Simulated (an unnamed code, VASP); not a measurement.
## Cross-check of ZnS between VASP and the unnamed code

Wanted: the spread between two codes on one cell, functional and k mesh. The cell is taken from a series of runs on this material, whose earlier steps may have relaxed, scaled, displaced or heated it; both programs get it as it stands.

Calculated with the unnamed code; plane waves, with VASP 6.6.1 beside it; PBEsol.

**1. Starting point**

Symmetry: F-43m, No. 216, cubic system. Conventional cell: a = 5.404 Å, b = 5.404 Å, c = 5.404 Å, α = 90.00°, β = 90.00°, γ = 90.00°. Zn has 4 S at 2.34 Å nearest. S has 4 Zn at 2.34 Å nearest. Farther neighbours and most contacts between anions are not listed.

**2. The unnamed code: dielectric response, PBEsol**

The unnamed code runs on its default PAW (the set named soft_2) files.

The response to a field tests empty states and converges slowly with the mesh.

input.yaml reads:

```yaml
crystal:
  lattice:
    - [0.0, 2.702, 2.702]
    - [2.702, 0.0, 2.702]
    - [2.702, 2.702, 0.0]
  atoms:
    - { symbol: Zn, position: [0.25, 0.25, 0.25] }
    - { symbol: S, position: [0.0, 0.0, 0.0] }
kpoints:
  mp_grid: { grid: [10, 10, 10] }
scf:
  occupations: { method: fixed }
hamiltonian:
  xc: pbesol
  pseudopotentials: { kind: paw }
dielectric:
  field_mesh: kpoints
```

The run is started by

```sh
$ dft run input.yaml --threads 4 --pin off --max-ram 8192MiB --backend cpu --events-out ev --progress --plain --runs-dir out
```

Numbers of over 12 decimals in the logs are rounded to 6 here.

Log:

```text
Engine: dft, aarch64-unknown-linux-gnu
Pseudopotentials: kind: paw
Pseudopotential: Zn, paw, valence charge 12, recommended cutoff 420 eV (normal), Zn.paw
Pseudopotential: S, paw, valence charge 6, recommended cutoff 420 eV (normal), S.paw
Functional definition: PBEsol
  exchange = pbesol_x
  correlation = pbesol_c
Crystal: 2 atoms, lattice volume = 39.454 Å³
Basis set: ecut = 420 eV, 749 PW (Γ), exchange–correlation on 54×54×54 points (8 copies of the dense FFT grid, shifted against one another)
Bands: 13, of which v1, the nominal top of the filled ones, is band 9 counted from 1 (8 counted from 0)
Symmetry: 24 space group operations
k-points: 171 of 1000 (irreducible under 4 space group operations, time reversal used)
Non-local potential: Zn, projectors of the file, l = 0: 2, l = 1: 2, l = 2: 3, l = 3: 1
Non-local potential: S, projectors of the file, l = 0: 2, l = 1: 2, l = 2: 2
PAW form: soft (Blöchl's): semilocal exchange-correlation on the pseudo side does not see the compensation charge
PAW frozen core: Zn, regenerated for the run's functional, and the local potential with it (the file was generated under x = pbe(κ = 0.804, μ = 0.219515), c = pbe(β = 0.066725))
PAW frozen core: S, regenerated for the run's functional, and the local potential with it (the file was generated under x = pbe(κ = 0.804, μ = 0.219515), c = pbe(β = 0.066725))
PAW one-centre angular grid: Zn, 590 points (default); XC on 64 Gauss nodes
PAW one-centre angular grid: S, 110 points (default); XC on 64 Gauss nodes
Initial density: superposition of atomic densities (neutral atoms: chi_scale 0, normalization atom), corrected by the library's trained network
Initial wavefunctions: pseudopotential atomic-orbital guess
Functional: x = pbesol(κ = 0.804, μ = 0.123457), c = pbesol(β = 0.046)
SCF iter   1: F=—  HF=-4167.438490 eV  |F-HF|=—  |Δ(HF+E_count)|=         —  Δρ=5.50e-3  dr2=1.43e-2  ethr=1.77e-3  ⟨swp⟩=4.8  Hψ=11731  notcnv=0  defer=330
preconditioner: auto → none  [insulator: Δε(μ)=1.917 eV  Ē_g=12.093 eV  n_scr=14 (ndim 8)  ℏωp=25.1 eV  f_vac=0.026  ε∞_Penn≈5.3]
SCF iter   2: F=—  HF=-4167.433935 eV  |F-HF|=—  |Δ(HF+E_count)|=   4.55e-3  Δρ=9.01e-4  dr2=1.62e-4  ethr=7.93e-5  ⟨swp⟩=3.0  Hψ=5482  notcnv=0  defer=334
SCF iter   3: F=—  HF=-4167.433960 eV  |F-HF|=—  |Δ(HF+E_count)|=   2.52e-5  Δρ=7.09e-4  dr2=1.09e-4  ethr=9.01e-7  ⟨swp⟩=2.0  Hψ=3925  notcnv=0  defer=334
SCF iter   4: F=—  HF=-4167.433977 eV  |F-HF|=—  |Δ(HF+E_count)|=   1.69e-5  Δρ=2.72e-4  dr2=2.40e-5  ethr=6.06e-7  ⟨swp⟩=2.0  Hψ=3770  notcnv=0  defer=213
SCF iter   5: F=—  HF=-4167.433969 eV  |F-HF|=—  |Δ(HF+E_count)|=   7.85e-6  Δρ=2.36e-5  dr2=1.06e-7  ethr=1.33e-7  ⟨swp⟩=2.0  Hψ=3591  notcnv=0
SCF iter   6: F=—  HF=-4167.433970 eV  |F-HF|=—  |Δ(HF+E_count)|=   6.08e-7  Δρ=4.43e-6  dr2=4.66e-9  ethr=5.88e-10  ⟨swp⟩=2.0  Hψ=3647  notcnv=0
SCF iter   7: F=-4167.433970 eV  HF=-4167.433970 eV  |F-HF|=3.64e-11  |Δ(HF+E_count)|=   4.16e-9  Δρ=2.42e-7  dr2=1.27e-11  ethr=1.00e-12  ⟨swp⟩=2.4  Hψ=9671  notcnv=0
SCF 1 converged in 7 iterations: F = -4167.433970 eV  dr2 = 1.27e-11
  greatest PAW one-centre occupation: 0.983 electrons in one spin orbital (limit 2), on the Zn atom at site 0 (counted from 0), in its partial waves of l = 2
NSCF: frozen V_eff on 2 k-points
DFPT response loops at Γ: preconditioner auto → none (the input reference at scf.mixing.eps_inf says where Resta's filter doesn't serve); β = 0.50; Broyden in place of MSR1
SCF converged after 7 iterations
Free energy (F): -4167.433970 eV
Harris-Foulkes:  -4167.433970 eV  (|F-HF|=3.64e-11)
Internal energy: -4167.433970 eV  (E = F + TS)
E sigma→0 (E₀):  -4167.433970 eV
Fermi energy:    5.686335 eV
--- Per-component energies (eV) ---
  E_band       = 2.692768
  E_kinetic    = 237.920392
  E_local      = -2041.721131  (includes V_loc(G=0)·N_el)
  E_nonlocal   = 644.075527
  E_hartree    = 851.840502
  E_xc         = -231.710293
  E_vxc        = -139.788515  (∫ρ·V_xc dr)
  E_paw        = -2375.318616  (= ΣΔE_a)
  E_vpaw       = -401.474205  (= ΣTr[D̂ρ^β])
  E_aug_tail   = -0.000360  (compensation charges beyond the density's cutoff)
  E_ewald      = -1253.379294
  E_core_change = 0.859304  (= ΣΔE_core)
  E_smearing   = -0.000000  (= −TS)
  E_closure    = -0.000000  (closes the sum)
  Σ components = -4167.433970   (vs F -4167.433970, Δ=0.00e0)
--- Band table (eV; the first three rows and the last of 171) ---
  k-point 0: bands = [... 5 lower, -0.1883, 5.6863, 5.6863, 5.6863, 7.6587, 11.9603, 11.9603, 11.9603]
  k-point 1: bands = [... 5 lower, -0.1896, 4.8720, 5.5875, 5.5875, 8.2895, 11.8635, 12.1317, 12.1317]
  k-point 2: bands = [... 5 lower, -0.1898, 3.5011, 5.3481, 5.3481, 8.9447, 12.0838, 12.4715, 12.4715]
  k-point 170: bands = [... 5 lower, 0.1730, 1.0372, 2.6897, 3.4075, 11.1101, 11.6255, 13.0804, 14.4830]
--- Dielectric response (ions clamped): 1 representative field direction + reference, on 171 of 1000 k-points (Σ response iterations 7) ---
  k mesh reduced under 4 symmetry operations, with k and −k counted as one. Each operation leaves every solved perturbation unchanged. A smaller set is not considered because the run solves the response to a homogeneous field
  ε∞ (high-frequency dielectric tensor):
        6.090697    -0.000000     0.000000
       -0.000000     6.090697     0.000000
        0.000000     0.000000     6.090697
  Born effective charges Z* (e; rows j = field, columns β = displacement):
    site 0:
         1.98424   -0.00000   -0.00000
         0.00000    1.98424   -0.00000
         0.00000   -0.00000    1.98424
    site 1:
        -1.98424    0.00000    0.00000
        -0.00000   -1.98424    0.00000
        -0.00000    0.00000   -1.98424
  Z* charge neutrality: 1.181e-5 e pre-enforcement
  k-mesh period / interband length: 38.2 Å / 2.71 Å = 14.10 at k = (0.0000, 0.0000, 0.0000), direct gap 1.972 eV — 14 or more, which is no proof of convergence
```

Wall time 14 s (4 threads of Arm Neoverse N1, shared host); peak memory 0.55 GiB.

[end of part 1 of 2]

[Lines on the potential files, build, host, timing and source positions are cut from VASP's logs without a mark.]

[Logs are printed without paths, hosts, clocks, repeated set-up lines and the standing remarks that a program may print on its own settings, such as how far it seeks lower states.]

[Hosts, paths, dates, database ids (printed as entryN), source tags and the programs' standing remarks are cut or masked in the printed files.]

[VASP runs that did not converge can be left out without a line of their own.]
